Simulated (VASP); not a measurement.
# CrB2 under strain, part 4 of 7

How does the pressure of CrB2 answer to a change of volume? The bands are shown for each cell. All runs use r2SCAN. Left out of this account: 1 further run (fields: a reference on another mesh). The start is a cell from a database of measured crystal structures.

VASP 6.6.1; r2SCAN, spin-polarised from a ferromagnetic start (one magnetic atom a cell); plane waves and PAW (Cr_pv, B).

Still holding for the runs below: The cell holds one magnetic atom, so no antiferromagnetic order fits into it.

So far, pressure (GPa): step 2 (bands, cell as listed) 0.866; step 3 (cell volume +4.0 %) -8.17; step 4 (cell volume +8.0 %) -15.5.

## 5. Bands, sheared, principal strains -1.9, +0.3, +1.6 %

The cell is sheared at fixed volume, which lowers its symmetry.

Contents of INCAR:

```
SYSTEM = CrB2
PREC = Accurate
ENCUT = 420
EDIFF = 1E-06
NELM = 100
ISMEAR = -1
SIGMA = 0.05
LREAL = .FALSE.
ALGO = Normal
METAGGA = R2SCAN
LASPH = .TRUE.
NBANDS = 25
ISPIN = 2
MAGMOM = 3 0 0
LMAXMIX = 4
LORBIT = 11
LWAVE = .FALSE.
LCHARG = .FALSE.
KPAR = 4
```

Contents of POSCAR:

```
CrB2
1.0
    2.9895710000      0.0388190000      0.0208600000
   -1.4611680000      2.5240090000     -0.0146180000
    0.0215620000     -0.0049990000      3.0849790000
Cr B
1 2
Direct
    0.0000000000      0.0000000000      0.0000000000
    0.3333333333      0.6666666667      0.5000000000
    0.6666666667      0.3333333333      0.5000000000
```

Contents of KPOINTS:

```
Automatic mesh
0
Gamma
12 12 10
0 0 0
```

Contents of KPOINTS_OPT:

```
Line mode
16
Line-mode
Reciprocal
  0.00000000   0.00000000  -0.50000000 X
  0.00000000   0.00000000   0.00000000 GAMMA

  0.00000000   0.00000000   0.00000000 GAMMA
 -0.50000000   0.00000000   0.00000000 Y

 -0.50000000   0.00000000  -0.50000000 L
  0.00000000   0.00000000   0.00000000 GAMMA

  0.00000000   0.00000000   0.00000000 GAMMA
  0.00000000   0.50000000   0.00000000 Z

  0.00000000   0.50000000  -0.50000000 N
  0.00000000   0.00000000   0.00000000 GAMMA

  0.00000000   0.00000000   0.00000000 GAMMA
 -0.50000000   0.50000000   0.00000000 M

 -0.50000000   0.50000000  -0.50000000 R
  0.00000000   0.00000000   0.00000000 GAMMA
```

The projector-augmented-wave data sets are Cr_pv and B (PBE family, release 64).

Command:

```
$ mpirun -np 4 vasp_std
```

The log of the run:

```text
[... set-up lines as in an earlier step ...]
 entering main loop
       N       E                     dE             d eps       ncg     rms          rms(c)
DAV:   1     0.117163996880E+03    0.11716E+03   -0.74256E+03 73121   0.663E+02
DAV:   2    -0.338660912711E+02   -0.15103E+03   -0.14172E+03 80041   0.233E+02
DAV:   3    -0.387175908790E+02   -0.48515E+01   -0.47973E+01 83119   0.452E+01
DAV:   4    -0.387387013126E+02   -0.21110E-01   -0.21105E-01 81940   0.309E+00
DAV:   5    -0.387388102757E+02   -0.10896E-03   -0.10896E-03 84226   0.202E-01    0.253E+01
DAV:   6    -0.334156994334E+02    0.53231E+01   -0.28417E+01 77233   0.523E+01    0.180E+01
DAV:   7    -0.306828339252E+02    0.27329E+01   -0.73533E+00 75873   0.309E+01    0.519E+00
DAV:   8    -0.306503375782E+02    0.32496E-01   -0.24638E-01 84453   0.356E+00    0.306E+00
DAV:   9    -0.307241389610E+02   -0.73801E-01   -0.74956E-02 80256   0.196E+00    0.179E+00
DAV:  10    -0.307320106739E+02   -0.78717E-02   -0.20303E-02 81741   0.120E+00    0.101E+00
DAV:  11    -0.307345485740E+02   -0.25379E-02   -0.87746E-03 75149   0.609E-01    0.610E-01
DAV:  12    -0.307346764307E+02   -0.12786E-03   -0.66050E-04 81199   0.207E-01    0.387E-01
DAV:  13    -0.307347250950E+02   -0.48664E-04   -0.23047E-04 76746   0.115E-01    0.397E-01
DAV:  14    -0.307348199427E+02   -0.94848E-04   -0.94085E-05 78162   0.664E-02    0.134E-01
DAV:  15    -0.307348225975E+02   -0.26549E-05   -0.15669E-05 80876   0.387E-02    0.358E-02
DAV:  16    -0.307348290668E+02   -0.64692E-05   -0.37853E-06 79889   0.120E-02    0.768E-03
DAV:  17    -0.307348292338E+02   -0.16699E-06   -0.19012E-07 38696   0.348E-03
   1 F= -.30734829E+02 E0= -.30730011E+02  d E =-.963712E-02  mag=     1.9882
 Start KPOINTS_OPT (optional k-point list driver)
k-point batch [1-112\112]
       N       E                     dE             ncg
DAV:   1     0.141808875463E+05   -0.38124E+05    11304
DAV:   2    -0.228001793524E+04   -0.16461E+05    12064
DAV:   3    -0.284157094113E+04   -0.56155E+03    13275
DAV:   4    -0.284425213198E+04   -0.26812E+01    12521
DAV:   5    -0.284426759135E+04   -0.15459E-01    13318
DAV:   6    -0.284426777432E+04   -0.18296E-03    12700
DAV:   7    -0.284426777671E+04   -0.23972E-05     9772
DAV:   8    -0.284426777695E+04   -0.23625E-06     8469
```

It took 6 min on 4 MPI ranks of AMD EPYC 9R45, shared host; peak memory 3 GiB.

OUTCAR, selected parts (step 5):

```text
   k-points           NKPTS =    724   k-points in BZ     NKDIM =    724   number of bands    NBANDS=     25

   ENCUT  =  420.0 eV  30.87 Ry    5.56 a.u.   5.00  4.87  5.16*2*pi/ulx,y,z

   NELECT =      18.0000    total number of electrons

 E-fermi :  10.1463

 spin component 1
 k-point     1 :       0.0000    0.0000    0.0000
  band No.  band energies     occupation
    ...
      6       6.1183      1.00000
      7       6.3223      1.00000
      8       7.3969      1.00000
      9       9.6618      0.99994
     10       9.6690      0.99993
     11      12.0842      0.00000
     12      12.3231      0.00000
     13      12.3285      0.00000
     14      15.5413      0.00000
     15      16.1661      0.00000
    ...

 k-point     2 :       0.0833    0.0000    0.0000
  band No.  band energies     occupation
    ...
      6       6.0846      1.00000
      7       6.3516      1.00000
      8       7.1807      1.00000
      9       9.6447      0.99996
     10      10.0226      0.92234
     11      11.6946      0.00000
     12      11.8615      0.00000
     13      12.0888      0.00000
     14      16.2342      0.00000
     15      16.9381      0.00000
    ...

  Total       -0.1327315      1.0992164     -0.3881611     -0.9007899      0.1032790     -0.3254613
  in kB       -9.0678141     75.0951475    -26.5179972    -61.5392521      7.0557117    -22.2345322
  external PRESSURE =      13.1697787 kB  Pullay stress =       0.0000000 kB

 POSITION                                       TOTAL-FORCE (eV/Angst)
 -----------------------------------------------------------------------------------
      0.00000      0.00000      0.00000         0.000000     -0.000000      0.000000
      0.03319      1.69311      1.53970        -0.115708     -0.084522     -0.001997
      1.51677      0.86472      1.55152         0.115708      0.084522      0.001997
 -----------------------------------------------------------------------------------
    total drift:                               -0.000000      0.000000      0.000000

  FREE ENERGIE OF THE ION-ELECTRON SYSTEM (eV)
  ---------------------------------------------------
  free  energy   TOTEN  =       -30.7348292338 eV

  energy  without entropy=      -30.7251921150  energy(sigma->0) =      -30.73001067

 magnetization (x)
# of ion       s       p       d       tot
------------------------------------------
    1        0.025   0.014   2.086   2.124
    2       -0.013  -0.054   0.000  -0.067
    3       -0.013  -0.054   0.000  -0.067
--------------------------------------------------
tot         -0.001  -0.093   2.086   1.991

[... 1 part as in an earlier step ...]

[... 19 further parts left out ...]
```

The path and its labels are those of the sheared lattice, so a letter need not mean the same point as in the unstrained cell.

This step gave:

```
SCF cycles                                        : 17
irreducible k-points                              : 724
symmetry operations                               : 2
free energy (TOTEN)                               : -30.73 eV
energy at zero smearing                           : -30.73 eV
Fermi energy                                      : 10.15 eV
pressure                                          : 1.317 GPa
moment of the cell, from the last line of the log : 1.988 μB
```

Spin moment in the PAW sphere by atom:

```
atom  spin moment in the PAW sphere (μB)
 Cr1                                2.12
  B2                               -0.07
  B3                               -0.07
```

Spin up. The electronic bands at the labelled points (eV, zero at the Fermi level; # counts the bands kept):

```
          point     #3     #4     #5     #6     #7     #8    #9   #10
              X  -2.06  -1.99  -1.93  -1.30  -0.72  -0.50  1.95  7.55
0.47 of the way  -3.09  -1.81  -1.49  -1.42   0.92   1.01  1.95  7.38
              Γ  -3.82  -2.75  -0.48  -0.48   1.94   2.18  2.18  5.39
0.53 of the way  -3.80  -3.64  -0.67  -0.07   0.10   1.90  1.94  7.59
              Y  -4.03  -3.66  -0.82  -0.46   0.01   1.94  3.91  5.98
      jump to L  -5.16  -4.57  -0.96  -0.34   1.88   2.18  2.74  3.23
0.47 of the way  -4.10  -3.13  -1.21  -0.94   1.49   1.62  1.97  6.06
              Γ  -3.82  -2.75  -0.48  -0.48   1.94   2.18  2.18  5.39
0.47 of the way  -3.86  -3.67  -0.68   0.05   0.32   1.60  1.94  6.89
              Z  -4.16  -4.15  -0.90  -0.37   0.08   1.94  3.84  6.22
      jump to N  -5.26  -4.29  -0.92  -0.18   1.88   2.29  2.75  3.47
0.47 of the way  -4.42  -3.16  -1.23  -0.95   1.40   1.70  1.97  6.16
              Γ  -3.82  -2.75  -0.48  -0.48   1.94   2.18  2.18  5.39
0.53 of the way  -3.85  -3.79  -0.71  -0.14   0.16   1.94  2.01  7.03
              M  -4.14  -4.11  -0.88  -0.39   0.09   1.94  3.84  6.19
      jump to R  -5.25  -4.31  -0.93  -0.19   1.88   2.27  2.76  3.46
0.53 of the way  -4.15  -3.02  -1.33  -0.87   1.35   1.60  1.96  6.66
              Γ  -3.82  -2.75  -0.48  -0.48   1.94   2.18  2.18  5.39
```

Of the projections kept (Cr, B), the largest for each band there; the rest of the weight can lie on other orbitals:

```
point       #3       #4       #5       #6       #7       #8       #9      #10
    X  Cr 0.97  Cr 0.92  Cr 1.00  Cr 0.96   B 1.00   B 1.00  Cr 1.00   B 1.00
    Γ  Cr 0.65   B 0.79  Cr 1.00  Cr 1.00  Cr 1.00  Cr 0.52   B 0.52   B 0.72
    Y  Cr 0.95   B 0.91  Cr 1.00  Cr 0.99  Cr 0.94  Cr 1.00   B 0.81  Cr 0.58
    L  Cr 0.82   B 0.61  Cr 0.99  Cr 1.00  Cr 1.00  Cr 0.85  Cr 0.68  Cr 0.88
    Γ  Cr 0.65   B 0.79  Cr 1.00  Cr 1.00  Cr 1.00  Cr 0.52   B 0.52   B 0.72
    Z  Cr 0.78   B 0.91  Cr 1.00  Cr 0.98  Cr 0.94  Cr 1.00   B 0.85  Cr 0.57
```

Spin down. The electronic bands at the labelled points (eV, zero at the Fermi level; # counts the bands kept):

```
          point      #1     #2     #3     #4     #5    #6    #7    #8
              X   -9.14  -0.84  -0.63  -0.63  -0.50  0.33  0.74  2.30
0.47 of the way   -6.83  -2.29  -1.96   0.08   0.19  1.13  2.29  2.52
              Γ   -3.11  -2.88  -2.75  -1.70   1.46  1.49  3.75  3.90
0.53 of the way   -6.57  -3.31  -3.25  -1.60   1.25  2.24  2.52  2.99
              Y  -10.73  -3.72  -3.43  -2.01   1.07  2.56  3.30  3.76
      jump to L   -8.81  -4.98  -4.69  -4.24   2.74  2.91  3.95  4.19
0.47 of the way   -6.35  -5.54  -3.66  -1.38   1.26  1.89  3.25  3.37
              Γ   -3.11  -2.88  -2.75  -1.70   1.46  1.49  3.75  3.90
0.47 of the way   -5.63  -3.54  -3.22  -1.56   1.23  2.21  2.43  2.86
              Z  -10.65  -4.20  -3.36  -2.14   0.96  2.54  3.26  3.67
      jump to N   -8.78  -5.40  -4.41  -4.26   2.71  2.95  4.02  4.27
0.47 of the way   -6.15  -5.45  -4.02  -1.32   1.11  1.76  3.15  3.51
              Γ   -3.11  -2.88  -2.75  -1.70   1.46  1.49  3.75  3.90
0.53 of the way   -6.30  -3.64  -3.27  -1.60   1.19  2.20  2.40  3.13
              M  -10.66  -4.16  -3.37  -2.12   0.97  2.53  3.26  3.67
      jump to R   -8.78  -5.37  -4.43  -4.26   2.71  2.95  4.00  4.27
0.53 of the way   -5.68  -5.13  -3.71  -1.01   0.91  1.63  3.13  3.36
              Γ   -3.11  -2.88  -2.75  -1.70   1.46  1.49  3.75  3.90
```

Of the projections kept (Cr, B), the largest for each band there; the rest of the weight can lie on other orbitals:

```csv
point,#1,#2,#3,#4,#5,#6,#7,#8
X,Cr 0.55,B 1.00,Cr 0.88,B 1.00,Cr 0.88,Cr 1.00,Cr 1.00,Cr 0.96
Γ,B 0.57,B 0.81,B 0.59,Cr 0.98,Cr 1.00,Cr 1.00,Cr 0.67,Cr 0.68
Y,B 0.68,B 0.92,Cr 0.63,Cr 0.91,Cr 1.00,Cr 0.99,Cr 0.95,B 0.85
L,B 0.87,B 0.66,B 0.65,Cr 0.74,Cr 1.00,Cr 0.99,Cr 0.87,Cr 0.76
Γ,B 0.57,B 0.81,B 0.59,Cr 0.98,Cr 1.00,Cr 1.00,Cr 0.67,Cr 0.68
Z,B 0.70,B 0.92,Cr 0.64,Cr 0.88,Cr 1.00,Cr 0.99,Cr 0.94,B 0.88
```

Force by atom:

```
atom  x (eV/Å)  y (eV/Å)  z (eV/Å)   size
 Cr1     0.000     0.000     0.000  0.000
  B2    -0.116    -0.085    -0.002  0.143
  B3     0.116     0.085     0.002  0.143
```

 The pressure is 1.32 GPa, and the symmetry operations fall from 24 to 2.

[end of part 4 of 7]

[Lines on the potential files, build, host, timing and source positions are cut from VASP's logs without a mark.]

[Logs are printed without paths, hosts, clocks, repeated set-up lines and the standing remarks that a program may print on its own settings, such as how far it seeks lower states.]

[Hosts, paths, dates, database ids (printed as entryN), source tags and the programs' standing remarks are cut or masked in the printed files.]

[A measured line is paired with the nearest computed mode of its activity, which favours agreement.]

[In band tables of VASP the shares of atoms and orbitals are scaled to a sum of 1 inside the atoms' spheres.]
